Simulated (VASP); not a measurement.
A calculation with VASP 6.6.1 of ScCuSe2 (native input, structure from a POSCAR):

The input INCAR:

```
SYSTEM = ScCuSe2
PREC = Accurate
ENCUT = 550
EDIFF = 1E-6
ISMEAR = 0
SIGMA = 0.1
LREAL = .FALSE.
LASPH = .TRUE.
NELM = 100
ALGO = Normal
ISIF = 2
LWAVE = .FALSE.
LCHARG = .TRUE.
GGA = CA
LELF = .TRUE.
LVHAR = .TRUE.
```

The input KPOINTS:

```
Automatic mesh
0
G
  8 8 4
  0 0 0
```

POSCAR

```
ScCuSe2
1.0
    3.9237310397      0.0000000000      0.0000000000
   -1.9618655199      3.3980507580      0.0000000000
    0.0000000000      0.0000000000      6.2870272200
Se Cu Sc
2 1 1
Direct
    0.0000000000      0.0000000000      0.7533810200
    0.6666666667      0.3333333333      0.2399319300
    0.6666666667      0.3333333333      0.6207990500
    0.3333333333      0.6666666667      0.0138880000
```

Potentials or basis: VASP PAW LDA potentials, release 64 (Se_GW, Cu_GW, Sc_sv_GW).

Command:

```sh
$ cat potpaw_LDA.64/Se_GW/POTCAR potpaw_LDA.64/Cu_GW/POTCAR potpaw_LDA.64/Sc_sv_GW/POTCAR > POTCAR
$ mpirun -np 1 vasp_std > vasp.out
```

The cell comes from a database or a generator and needn't be the stable form of this composition.

Q: Write the same calculation in another form: ASE script, Cartesian positions.

A: As run:

The input run.py:

```python
from ase.calculators.vasp import Vasp
from ase.dft.bandgap import bandgap
from ase.io import read

atoms = read('ScCuSe2.xyz')
calc = Vasp(
    directory='calc',
    xc='lda',
    pp='LDA',
    setups={'base': 'minimal', 'Se': '_GW', 'Cu': '_GW', 'Sc': '_sv_GW'},
    prec='Accurate',
    encut=550,
    ediff=1e-06,
    ismear=0,
    sigma=0.1,
    lreal=False,
    lasph=True,
    nelm=100,
    algo='Normal',
    isif=2,
    lwave=False,
    lcharg=True,
    lelf=True,
    lvhar=True,
    kpts=[8, 8, 4],
    gamma=True,
    nbands=25,
)
atoms.calc = calc

print('energy (eV):', atoms.get_potential_energy())
print('free energy (eV):', atoms.get_potential_energy(force_consistent=True))
print('forces (eV/A):')
print(atoms.get_forces())
print('stress (eV/A^3, Voigt):', atoms.get_stress())
print('Fermi level (eV):', calc.get_fermi_level())
gap, top, bottom = bandgap(calc)
print('band gap (eV):', gap, 'from (spin, k, band)', top, 'to', bottom)
```

Contents of ScCuSe2.xyz:

```xyz
4
Lattice="3.9237310397 0.0000000000 0.0000000000 -1.9618655199 3.3980507580 0.0000000000 0.0000000000 0.0000000000 6.2870272200" Properties=species:S:1:pos:R:3 pbc="T T T"
Se     0.0000000000      0.0000000000      4.7365269798
Se     1.9618655200      1.1326835859      1.5084585749
Cu     1.9618655200      1.1326835859      3.9029805255
Sc    -0.0000000002      2.2653671721      0.0873142340
```

Potentials or basis: VASP PAW LDA potentials, release 64 (Se_GW, Cu_GW, Sc_sv_GW).

Run with:

```bash
$ python run.py
```

Both were run:

|  | native input, structure from a POSCAR | ASE script, Cartesian positions |
| --- | --- | --- |
| Pressure | -5.3 GPa | -5.3 GPa |
| Largest force | 0.073 eV/Å | 0.073 eV/Å |
| Band gap on the k mesh | 0.55 eV, indirect (least direct gap 1.12 eV) | 0.55 eV, indirect (least direct gap 1.12 eV) |

Keys that steer only the numerical path or the files written may differ.

Time and hardware: of two timed runs behind this (LDA single point; inputs of 4 atoms), the shorter took 68 s of wall time and the longer 70 s, on one MPI rank of Intel Xeon Platinum 8488C (Sapphire Rapids). The hosts were shared with other jobs, which can slow a run.
